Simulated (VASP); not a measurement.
## Nb7Rh8 (a cell with a defect): single point with PBE

Crystal: Nb7Rh8 (a cell with a defect).

```
Nb Rh
1.0
     9.02594    0.00000    0.00000
     0.00000    5.62970    0.00000
     0.00000    0.00000    4.81116
Nb Rh
7 8
Cartesian
  2.2525 0.0020 4.8037
  0.9741 2.8169 0.7895
  3.5257 2.8168 4.0110
  5.3927 0.0020 0.7316
  8.1336 0.0020 4.0684
  5.7270 2.8168 1.0051
  7.7984 2.8169 3.7954
  1.0882 1.4417 3.1044
  3.4113 1.4412 1.6962
  1.0882 4.1921 3.1044
  3.4113 4.1923 1.6962
  5.6437 1.3462 3.3223
  7.8822 1.3462 1.4783
  5.6437 4.2875 3.3223
  7.8822 4.2875 1.4782
```

- Program: VASP 6.6.1
- Task: single point
- Functional: PBE
- Potentials or basis: VASP PAW PBE potentials, release 64 (Nb_sv, Rh_pv)
- Cutoff: 520 eV
- k mesh: 2 × 3 × 3
- Occupations: gaussian, width 0.1 eV
- Spin: no spin polarisation
- Dipole correction: no
- Further INCAR settings: LREAL = Auto; ALGO = Fast; EDIFF = 1e-06; NBANDS = 118

- Pressure: 2.8 GPa
- Largest force: 0.029 eV/Å
- Band gap on the k mesh: none (metal or under the smearing width)

Forces in eV/Å, atoms in the order of the input:
```
Nb   0.003  0.000 -0.003
Nb   0.017  0.000  0.015
Nb  -0.014  0.000 -0.014
Nb   0.027 -0.001  0.011
Nb  -0.027  0.000 -0.007
Nb  -0.020  0.000 -0.014
Nb   0.017  0.000  0.017
Rh  -0.003  0.004 -0.014
Rh   0.002  0.005  0.013
Rh  -0.004 -0.003 -0.014
Rh   0.002 -0.005  0.013
Rh  -0.007  0.006  0.000
Rh   0.007  0.006 -0.003
Rh  -0.008 -0.006  0.001
Rh   0.008 -0.006 -0.003
```

Stress tensor (GPa, compression positive):
```
3.55 0.00 0.51
0.00 0.17 0.00
0.51 0.00 4.74
```

Levels at points of the mesh, in eV from the Fermi level:
| k point | band 102 | band 103 | band 104 | band 105 | band 106 | band 107 | band 108 | band 109 | band 110 | band 111 |
| --- | --- | --- | --- | --- | --- | --- | --- | --- | --- | --- |
| (0.00, 0.00, 0.00) | -0.54 | -0.37 | -0.31 | -0.22 | -0.13 | 0.25 | 0.32 | 0.49 | 0.54 | 0.58 |
| (0.50, 0.00, 0.00) | -0.54 | -0.39 | -0.35 | -0.15 | -0.11 | -0.09 | 0.11 | 0.20 | 0.55 | 0.68 |

Run time: 9.9 min on 1 thread of AMD EPYC 9R45 96-Core Processor (Zen 5) (shared host), peak memory 0.4 GiB.

Caveat: the k mesh is coarse (spacing up to 0.44 Å⁻¹), so the values aren't converged.
